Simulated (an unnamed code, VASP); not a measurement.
# Cs2TiF6 in two plane-wave programs

Aim: how closely do two programs agree when they are given the same cell, functional and k mesh? The cell is taken from a series of runs on this material, whose earlier steps may have relaxed, scaled, displaced or heated it; both programs get it as it stands.

Program: the unnamed code. Level of theory: plane waves, with VASP 6.6.1 beside it; LDA. Results are calculated unless marked as measured.

## 1. The starting structure

The structure is trigonal, space group P-3m1 (No. 164). Conventional cell: a = 6.086 Å, b = 6.086 Å, c = 4.902 Å, α = 90.00°, β = 90.00°, γ = 120.00°. Nearest to Cs lie 12 F at 3.09 to 3.22 Å. Ti has 6 F at 1.83 Å nearest. F has 1 Ti at 1.83 Å and 4 Cs at 3.09 to 3.22 Å nearest. Farther neighbours and most contacts between anions are not listed.

## 2. The unnamed code: single point, LDA, pair 1

The unnamed code runs on its default PAW (the set named soft_2) files.

A single point takes one fixed geometry, so differences don't come from the geometry; what else differs is listed under the comparison.

input.yaml reads:

```yaml
crystal:
  lattice:
    - [6.0861684934, 0.0, 0.0]
    - [-3.0430842467, 5.270776527, 0.0]
    - [0.0, 0.0, 4.901848888]
  atoms:
    - { symbol: Cs, position: [0.3333333333, 0.6666666667, 0.6928] }
    - { symbol: Cs, position: [0.6666666667, 0.3333333333, 0.3072] }
    - { symbol: Ti, position: [0.0, 0.0, 0.0] }
    - { symbol: F, position: [0.856, 0.712, 0.7917] }
    - { symbol: F, position: [0.288, 0.144, 0.7917] }
    - { symbol: F, position: [0.856, 0.144, 0.7917] }
    - { symbol: F, position: [0.712, 0.856, 0.2083] }
    - { symbol: F, position: [0.144, 0.288, 0.2083] }
    - { symbol: F, position: [0.144, 0.856, 0.2083] }
kpoints:
  mp_grid: { grid: [5, 5, 5] }
scf:
  occupations: { method: fixed }
hamiltonian:
  xc: lda
  pseudopotentials: { kind: paw }
output:
  optics:
    e_range: [0, 14]
    de: 0.05
    sigma: 0.1
    nscf_kmesh: { grid: [6, 6, 5] }
    bands: { spectra_wanted_up_to: 14 }
```

Run with:

```bash
dft run input.yaml --threads 4 --pin off --max-ram 8192MiB --backend cpu --events-out ev --progress --plain --runs-dir out
```

Numbers of over 12 decimals in the logs are rounded to 6 here.

What it wrote:

```text
Engine: dft, x86_64-unknown-linux-gnu
Pseudopotentials: kind: paw
Pseudopotential: Cs, paw, valence charge 9, recommended cutoff 420 eV (normal), Cs.paw
Pseudopotential: Ti, paw, valence charge 12, recommended cutoff 420 eV (normal), Ti.paw
Pseudopotential: F, paw, valence charge 7, recommended cutoff 420 eV (normal), F.paw
Functional definition: SPW92
  exchange = slater_x
  correlation = pw_c
Crystal: 9 atoms, lattice volume = 157.246 Å³
Basis set: ecut = 420 eV, 3035 PW (Γ)
Bands: 45, of which v1, the nominal top of the filled ones, is band 36 counted from 1 (35 counted from 0)
Symmetry: 12 space group operations
Space group: P-3m1 (ITA 164), of the structure as read, at distance tolerance 5.4e-5 Å
k-points: 19 of 125
Non-local potential: Cs, projectors of the file, l = 0: 3, l = 1: 2, l = 2: 2, l = 3: 2
Non-local potential: Ti, projectors of the file, l = 0: 3, l = 1: 2, l = 2: 3, l = 3: 1
Non-local potential: F, projectors of the file, l = 0: 2, l = 1: 2, l = 2: 1
PAW form: soft (Blöchl's): semilocal exchange-correlation on the pseudo side does not see the compensation charge
PAW frozen core: Cs, regenerated for the run's functional, and the local potential with it (the file was generated under x = pbe(κ = 0.804, μ = 0.219515), c = pbe(β = 0.066725))
PAW frozen core: Ti, regenerated for the run's functional, and the local potential with it (the file was generated under x = pbe(κ = 0.804, μ = 0.219515), c = pbe(β = 0.066725))
PAW frozen core: F, regenerated for the run's functional, and the local potential with it (the file was generated under x = pbe(κ = 0.804, μ = 0.219515), c = pbe(β = 0.066725))
PAW one-centre angular grid: Cs, 194 points (default); XC on 64 Gauss nodes
PAW one-centre angular grid: Ti, 590 points (default); XC on 64 Gauss nodes
PAW one-centre angular grid: F, 110 points (default); XC on 64 Gauss nodes
Initial density: superposition of atomic densities (neutral atoms: chi_scale 0, normalization atom), corrected by the library's trained network
Initial wavefunctions: pseudopotential atomic-orbital guess
Functional: x = slater, c = lda
SCF iter   1: F=—  HF=-18235.735765 eV  |F-HF|=—  |Δ(HF+E_count)|=         —  Δρ=1.69e-2  dr2=3.36e-1  ethr=1.77e-3  ⟨swp⟩=4.0  Hψ=3154  notcnv=0  defer=114
preconditioner: auto → Resta (q_TF=auto, 2.395 Å⁻¹)  ε∞=3.9  [insulator: Δε(μ)=5.223 eV  Ē_g=13.962 eV  n_scr=32 (ndim 8)  ℏωp=23.7 eV  f_vac=0.068  ε∞_Penn≈3.9]
SCF iter   2: F=—  HF=-18235.661193 eV  |F-HF|=—  |Δ(HF+E_count)|=   7.46e-2  Δρ=6.98e-3  dr2=5.26e-2  ethr=4.66e-4  ⟨swp⟩=2.2  Hψ=1611  notcnv=0  defer=114
SCF iter   3: F=—  HF=-18235.649831 eV  |F-HF|=—  |Δ(HF+E_count)|=   1.14e-2  Δρ=2.10e-3  dr2=5.04e-3  ethr=7.30e-5  ⟨swp⟩=3.0  Hψ=1631  notcnv=0  defer=129
SCF iter   4: F=—  HF=-18235.648788 eV  |F-HF|=—  |Δ(HF+E_count)|=   1.04e-3  Δρ=7.06e-4  dr2=5.52e-4  ethr=7.00e-6  ⟨swp⟩=3.0  Hψ=1246  notcnv=0  defer=130
SCF iter   5: F=—  HF=-18235.648739 eV  |F-HF|=—  |Δ(HF+E_count)|=   4.89e-5  Δρ=8.76e-5  dr2=1.12e-5  ethr=7.67e-7  ⟨swp⟩=3.0  Hψ=1508  notcnv=0  defer=111
SCF iter   6: F=—  HF=-18235.648752 eV  |F-HF|=—  |Δ(HF+E_count)|=   1.24e-5  Δρ=9.89e-6  dr2=1.79e-7  ethr=1.55e-8  ⟨swp⟩=2.1  Hψ=944  notcnv=0  defer=71
SCF iter   7: F=—  HF=-18235.648852 eV  |F-HF|=—  |Δ(HF+E_count)|=   1.00e-4  Δρ=2.51e-6  dr2=1.08e-8  ethr=2.48e-10  ⟨swp⟩=2.1  Hψ=1167  notcnv=0  defer=71
SCF iter   8: F=—  HF=-18235.648852 eV  |F-HF|=—  |Δ(HF+E_count)|=   3.77e-9  Δρ=6.30e-7  dr2=6.58e-10  ethr=1.51e-11  ⟨swp⟩=2.5  Hψ=1333  notcnv=0  defer=71
SCF iter   9: F=—  HF=-18235.648852 eV  |F-HF|=—  |Δ(HF+E_count)|=  2.18e-11  Δρ=1.38e-7  dr2=4.76e-11  ethr=1.00e-12  ⟨swp⟩=2.2  Hψ=1220  notcnv=0  defer=71
SCF iter  10: F=-18235.648852 eV  HF=-18235.648852 eV  |F-HF|=3.64e-12  |Δ(HF+E_count)|=  3.64e-12  Δρ=3.38e-8  dr2=1.59e-12  ethr=1.00e-12  ⟨swp⟩=9.4  Hψ=3011  notcnv=0
SCF 1 converged in 10 iterations: F = -18235.648852 eV  dr2 = 1.59e-12
  greatest PAW one-centre occupation: 0.999 electrons in one spin orbital (limit 2), on the Ti atom at site 2 (counted from 0), in its partial waves of l = 0
NSCF: frozen V_eff on 27 k-points
NSCF: frozen V_eff on 1 k-points
[...]
output.optics: what the bands over the 79 summed would add to eps1, eps2 and the energy-loss function is held between a lower and an upper bound (10 Lanczos steps). eps1, eps2 and their loss function (loss_summed_bands) are given on every row as the summed bands alone make them. Along an axis, on a row where the two bounds hold the loss function to about 1 % of the greater of itself and 0.5 % of |1/eps|, its cell (loss_completed) is given, with the completed eps1 and eps2 that it is formed of (a cell that is left empty reads nan in the table and null in the record). The two bounds hold it so along every axis on all 281 rows up to 14.000 eV. [rest of the remark cut]
SCF converged after 10 iterations
Free energy (F): -18235.648852 eV
Harris-Foulkes:  -18235.648852 eV  (|F-HF|=3.64e-12)
Internal energy: -18235.648852 eV  (E = F + TS)
E sigma→0 (E₀):  -18235.648852 eV
Fermi energy:    1.944054 eV
--- Per-component energies (eV) ---
  E_band       = -541.999256
  E_kinetic    = 1793.068285
  E_local      = -6395.346661  (includes V_loc(G=0)·N_el)
  E_nonlocal   = 524.647268
  E_hartree    = 2567.831781
  E_xc         = -913.598247
  E_vxc        = -985.036362  (∫ρ·V_xc dr)
  E_paw        = -11926.651969  (= ΣΔE_a)
  E_vpaw       = -615.007548  (= ΣTr[D̂ρ^β])
  E_aug_tail   = 0.012150  (compensation charges beyond the density's cutoff)
  E_ewald      = -3887.158030
  E_core_change = 1.546573  (= ΣΔE_core)
  E_smearing   = -0.000000  (= −TS)
  E_closure    = 0.000000  (closes the sum)
  Σ components = -18235.648852   (vs F -18235.648852, Δ=0.00e0)
--- Band table (eV; the first three rows and the last of 19) ---
  k-point 0: bands = [... 32 lower, 1.7918, 1.8498, 1.9441, 1.9441, 7.4160, 7.4976, 7.4976, 9.7930, ... 5 higher]
  k-point 1: bands = [... 32 lower, 1.6467, 1.8183, 1.9347, 1.9347, 7.4416, 7.4891, 7.4891, 10.3032, ... 5 higher]
  k-point 2: bands = [... 32 lower, 1.5889, 1.7622, 1.8946, 1.8946, 7.4758, 7.4758, 7.4817, 10.2430, ... 5 higher]
  k-point 18: bands = [... 32 lower, 1.4895, 1.7764, 1.8114, 1.8604, 7.4475, 7.5052, 7.5446, 10.3348, ... 5 higher]
```

The job ended after 2.4 min (4 threads of Intel Xeon at 2.50GHz (Skylake/Cascade Lake), shared host; peak memory 1.7 GiB).

## 3. VASP: single point, LDA, pair 1

The same cell, functional (in two slightly different forms) and mesh now go to VASP, with its own data sets.

Lines of VASP's logs that name or quote its potential files are left out.

INCAR reads:

```
SYSTEM = Cs2TiF6
PREC = Accurate
ENCUT = 520
EDIFF = 1E-06
NELM = 120
ISMEAR = 0
SIGMA = 0.01
LREAL = .FALSE.
ALGO = Normal
GGA = CA
NBANDS = 45
LASPH = .TRUE.
LORBIT = 11
LWAVE = .FALSE.
LCHARG = .FALSE.
ISIF = 2
GGA_COMPAT = .FALSE.
EFERMI = MIDGAP
KPAR = 2
```

POSCAR reads:

```
Cs2TiF6
1.0
    6.0861684934      0.0000000000      0.0000000000
   -3.0430842467      5.2707765270      0.0000000000
    0.0000000000      0.0000000000      4.9018488880
Cs Ti F
2 1 6
Direct
    0.3333333333      0.6666666667      0.6928000000
    0.6666666667      0.3333333333      0.3072000000
    0.0000000000      0.0000000000      0.0000000000
    0.8560000000      0.7120000000      0.7917000000
    0.2880000000      0.1440000000      0.7917000000
    0.8560000000      0.1440000000      0.7917000000
    0.7120000000      0.8560000000      0.2083000000
    0.1440000000      0.2880000000      0.2083000000
    0.1440000000      0.8560000000      0.2083000000
```

KPOINTS reads:

```
Automatic mesh
0
Gamma
5 5 5
0 0 0
```

Potentials, in the order of the species: Cs_sv, Ti_sv and F (LDA family, release 64).

Run with:

```bash
mpirun -np 2 vasp_std
```

What it wrote:

```text
[banner, memory and clock lines left out]
running    2 mpi-ranks, on    1 nodes
 distrk:  each k-point on    1 cores,    2 groups
 distr:  one band on    1 cores,    1 groups

 POSCAR found type information on POSCAR CsTiF
 POSCAR found :  3 types and       9 ions
 LDA part: xc-table for (Slater(with rela. corr.)+CA(PZ))
 , standard interpolation
 POSCAR, INCAR and KPOINTS ok, starting setup
 FFT: planning ... GRIDC
 FFT: planning ... GRID_SOFT
 FFT: planning ... GRID
 WAVECAR not read
 entering main loop
       N       E                     dE             d eps       ncg     rms          rms(c)
DAV:   1     0.726721678599E+03    0.72672E+03   -0.37356E+04  1710   0.156E+03
DAV:   2     0.213525982991E+01   -0.72459E+03   -0.70570E+03  2206   0.400E+02
DAV:   3    -0.611454341871E+02   -0.63281E+02   -0.63088E+02  1918   0.132E+02
DAV:   4    -0.633694445512E+02   -0.22240E+01   -0.22213E+01  2572   0.230E+01
DAV:   5    -0.634057780856E+02   -0.36334E-01   -0.36326E-01  2113   0.276E+00    0.260E+01
DAV:   6    -0.541797143752E+02    0.92261E+01   -0.42319E+01  2244   0.639E+01    0.839E+00
DAV:   7    -0.544099298273E+02   -0.23022E+00   -0.58599E+00  2107   0.140E+01    0.733E+00
DAV:   8    -0.543194563317E+02    0.90473E-01   -0.55831E-01  2215   0.619E+00    0.112E+00
DAV:   9    -0.543143925246E+02    0.50638E-02   -0.68038E-02  2282   0.182E+00    0.739E-01
DAV:  10    -0.543110784048E+02    0.33141E-02   -0.54140E-02  2455   0.150E+00    0.335E-01
DAV:  11    -0.543104310487E+02    0.64736E-03   -0.53503E-03  2216   0.447E-01    0.688E-02
DAV:  12    -0.543104657402E+02   -0.34691E-04   -0.66786E-04  2194   0.258E-01    0.594E-02
DAV:  13    -0.543104472253E+02    0.18515E-04   -0.12628E-04  2306   0.897E-02    0.168E-02
DAV:  14    -0.543104498241E+02   -0.25988E-05   -0.16657E-05  2167   0.390E-02    0.275E-02
DAV:  15    -0.543104444414E+02    0.53826E-05   -0.76153E-06  2100   0.378E-02    0.484E-03
DAV:  16    -0.543104446313E+02   -0.18988E-06   -0.70840E-07  1299   0.632E-03
   1 F= -.54310445E+02 E0= -.54310445E+02  d E =0.000000E+00
```

From OUTCAR (step 3):

```text
ion  position               nearest neighbor table
   1  0.333  0.667  0.693-
   2  0.667  0.333  0.307-
   3  0.000  0.000  0.000-   5 1.83   6 1.83   7 1.83   9 1.83   8 1.83   4 1.83
   4  0.856  0.712  0.792-   3 1.83
   5  0.288  0.144  0.792-   3 1.83
   6  0.856  0.144  0.792-   3 1.83
   7  0.712  0.856  0.208-   3 1.83
   8  0.144  0.288  0.208-   3 1.83
   9  0.144  0.856  0.208-   3 1.83

  LATTYP: Found a hexagonal cell.
 ALAT       =     6.0861684934
 C/A-ratio  =     0.8054080155

 Subroutine GETGRP returns: Found 12 space group operations
 (whereof 12 operations were pure point group operations)

The static configuration has the point symmetry D_3d.

 Found     19 irreducible k-points:

   k-points           NKPTS =     19   k-points in BZ     NKDIM =     19   number of bands    NBANDS=     45

   dimension x,y,z NGX =    48 NGY =   48 NGZ =   36
   dimension x,y,z NGXF=    96 NGYF=   96 NGZF=   72

   ENCUT  =  520.0 eV  38.22 Ry    6.18 a.u.  11.32 11.32  9.11*2*pi/ulx,y,z

   NELECT =      72.0000    total number of electrons

 k-points in reciprocal lattice and weights: Automatic mesh
   0.00000000  0.00000000  0.00000000       0.008
   0.20000000  0.00000000  0.00000000       0.048
   0.40000000  0.00000000  0.00000000       0.048
   0.20000000  0.20000000  0.00000000       0.048
   0.40000000  0.20000000  0.00000000       0.048
   0.00000000  0.00000000  0.20000000       0.016
   0.20000000  0.00000000  0.20000000       0.048
   0.00000000  0.20000000  0.20000000       0.048
   0.40000000  0.00000000  0.20000000       0.048
[...]
0.20000000  0.20000000  0.40000000       0.096
   0.40000000  0.20000000  0.40000000       0.096

 average (electrostatic) potential at core
       1 -47.3120       2 -47.3120       3 -80.7961       4 -77.7111       5 -77.7111
       6 -77.7111       7 -77.7111       8 -77.7111       9 -77.7111

 E-fermi :   0.6680

 k-point     1 :       0.0000    0.0000    0.0000
  band No.  band energies     occupation
    ...
     32      -2.3010      2.00000
     33      -2.2036      2.00000
     34      -2.1381      2.00000
     35      -2.0460      2.00000
     36      -2.0460      2.00000
     37       3.3820      0.00000
     38       3.4649      0.00000
     39       3.4649      0.00000
     40       5.7990      0.00000
     41       6.5173      0.00000
    ...

 k-point     2 :       0.2000    0.0000    0.0000
  band No.  band energies     occupation
    ...
     32      -2.3405      2.00000
     33      -2.2746      2.00000
     34      -2.1424      2.00000
     35      -2.0741      2.00000
     36      -2.0630      2.00000
     37       3.3891      0.00000
     38       3.4650      0.00000
     39       3.4894      0.00000
     40       6.1759      0.00000
     41       6.2962      0.00000
    ...

 k-point     3 :       0.4000    0.0000    0.0000
  band No.  band energies     occupation
    ...
     32      -2.3282      2.00000
     33      -2.3153      2.00000
     34      -2.1801      2.00000
     35      -2.1661      2.00000
     36      -2.1126      2.00000
     37       3.3827      0.00000
     38       3.4798      0.00000
     39       3.5273      0.00000
     40       5.9709      0.00000
     41       6.5344      0.00000
    ...

  Total        2.0057465      2.0057465      2.0646653      0.0000000      0.0000000      0.0000000
  in kB       20.4365760     20.4365760     21.0369006      0.0000000      0.0000000      0.0000000
  external PRESSURE =      20.6366842 kB  Pullay stress =       0.0000000 kB

  energy-cutoff  :      520.00
  volume of cell :      157.25
      direct lattice vectors                 reciprocal lattice vectors
     6.086168493  0.000000000  0.000000000     0.164306986  0.094862682  0.000000000
    -3.043084247  5.270776527  0.000000000     0.000000000  0.189725365  0.000000000
     0.000000000  0.000000000  4.901848888     0.000000000  0.000000000  0.204004657

 POSITION                                       TOTAL-FORCE (eV/Angst)
 -----------------------------------------------------------------------------------
     -0.00000      3.51385      3.39600        -0.000000     -0.000000      0.033780
      3.04308      1.75693      1.50585        -0.000000     -0.000000     -0.033780
      0.00000      0.00000      0.00000         0.000000     -0.000000      0.000000
      3.04308      3.75279      3.88079         0.000000     -0.861403     -0.635903
      1.31461      0.75899      3.88079         0.745997      0.430701     -0.635903
      4.77156      0.75899      3.88079        -0.745997      0.430701     -0.635903
      1.72847      4.51178      1.02106        -0.745997     -0.430701      0.635903
      0.00000      1.51798      1.02106         0.000000      0.861403      0.635903
     -1.72847      4.51178      1.02106         0.745997     -0.430701      0.635903
 -----------------------------------------------------------------------------------
    total drift:                               -0.000000     -0.000000      0.000000

  FREE ENERGIE OF THE ION-ELECTRON SYSTEM (eV)
  ---------------------------------------------------
  free  energy   TOTEN  =       -54.3104446313 eV

  energy  without entropy=      -54.3104446313  energy(sigma->0) =      -54.31044463

 total charge
# of ion       s       p       d       tot
------------------------------------------
    1        1.826   4.696   0.028   6.551
    2        1.826   4.696   0.028   6.551
    3        2.258   6.401   1.829  10.488
    4        1.734   4.346   0.000   6.080
    5        1.734   4.346   0.000   6.080
    6        1.734   4.346   0.000   6.080
    7        1.734   4.346   0.000   6.080
    8        1.734   4.346   0.000   6.080
    9        1.734   4.346   0.000   6.080
--------------------------------------------------
tot         16.314  41.870   1.886  60.070

[... 3 further parts left out ...]
```

This run has no spin polarisation, so a moment on Ti, if there is one, isn't seen.

## 4. Differences

Known differences besides the potentials themselves: the two LDA forms differ slightly; fixed occupations in the unnamed code, narrow Gaussian smearing in VASP; the cutoff is 420 eV in the unnamed code and 520 eV in VASP; VASP's log shows a relativistic correction to its local exchange, the unnamed code's none. Total energies have different zeros and are not compared.

Both answers:

```
              quantity  unnamed  VASP  difference
gap on the k mesh (eV)   5.472  5.428      +0.044
```

A gap on the mesh is an upper bound, since the band edges may lie between its points.

## 5. VASP: single point, LDA, pair 2

A single point takes one fixed geometry, so differences don't come from the geometry; what else differs is listed under the comparison. The cell compared in this pair holds 160.59 Å³, against 157.25 Å³ for the pair before.

INCAR is that of step 3.

Changes to POSCAR since step 3:

```diff
@@ -2,5 +2,5 @@
 1.0
-    6.0861684934      0.0000000000      0.0000000000
-   -3.0430842467      5.2707765270      0.0000000000
-    0.0000000000      0.0000000000      4.9018488880
+    6.1290302471      0.0000000000      0.0000000000
+   -3.0645151236      5.3078958946      0.0000000000
+    0.0000000000      0.0000000000      4.9363700880
 Cs Ti F
```

KPOINTS is that of step 3.

Run with:

```bash
mpirun -np 2 vasp_std
```

What it wrote:

```text
[... set-up lines as in an earlier step ...]
 entering main loop
       N       E                     dE             d eps       ncg     rms          rms(c)
DAV:   1     0.716080923262E+03    0.71608E+03   -0.37279E+04  1710   0.156E+03
DAV:   2     0.177570631102E+01   -0.71431E+03   -0.69640E+03  2213   0.397E+02
DAV:   3    -0.613338193428E+02   -0.63110E+02   -0.62924E+02  1953   0.131E+02
DAV:   4    -0.635574451082E+02   -0.22236E+01   -0.22212E+01  2636   0.228E+01
[...]
DAV:  14    -0.543407884248E+02   -0.38436E-05   -0.23665E-05  2373   0.402E-02    0.232E-02
DAV:  15    -0.543407842563E+02    0.41685E-05   -0.14833E-05  2295   0.418E-02    0.425E-03
DAV:  16    -0.543407842510E+02    0.52723E-08   -0.19944E-06  1493   0.106E-02
   1 F= -.54340784E+02 E0= -.54340784E+02  d E =0.000000E+00
```

OUTCAR, selected parts (step 5):

```text
  Total        0.2866080      0.2866080      0.5268816     -0.0000000      0.0000000      0.0000000
  in kB        2.8594137      2.8594137      5.2565617     -0.0000000      0.0000000      0.0000000
  external PRESSURE =       3.6584630 kB  Pullay stress =       0.0000000 kB

 POSITION                                       TOTAL-FORCE (eV/Angst)
 -----------------------------------------------------------------------------------
     -0.00000      3.53860      3.41992         0.000000      0.000000      0.037989
      3.06452      1.76930      1.51645         0.000000      0.000000     -0.037989
      0.00000      0.00000      0.00000         0.000000      0.000000      0.000000
      3.06452      3.77922      3.90812         0.000000     -0.584807     -0.439709
      1.32387      0.76434      3.90812         0.506458      0.292404     -0.439709
      4.80516      0.76434      3.90812        -0.506458      0.292404     -0.439709
      1.74064      4.54356      1.02825        -0.506458     -0.292404      0.439709
     -0.00000      1.52867      1.02825        -0.000000      0.584807      0.439709
     -1.74064      4.54356      1.02825         0.506458     -0.292404      0.439709
 -----------------------------------------------------------------------------------
    total drift:                               -0.000000     -0.000000      0.000000

  FREE ENERGIE OF THE ION-ELECTRON SYSTEM (eV)
  ---------------------------------------------------
  free  energy   TOTEN  =       -54.3407842510 eV

  energy  without entropy=      -54.3407842510  energy(sigma->0) =      -54.34078425

[... 1 part as in an earlier step ...]

[... 2 further parts left out ...]
[key lines of the parts left out:]
E-fermi :   0.4908
```

The run ends at a pressure of 0.37 GPa, with forces up to 0.73 eV/Å.

(Part 1 of 2 ends here.)

[Lines on the potential files, build, host, timing and source positions are cut from VASP's logs without a mark.]

[Logs are printed without paths, hosts, clocks, repeated set-up lines and the standing remarks that a program may print on its own settings, such as how far it seeks lower states.]

[Hosts, paths, dates, database ids (printed as entryN), source tags and the programs' standing remarks are cut or masked in the printed files.]

[VASP runs that did not converge can be left out without a line of their own.]
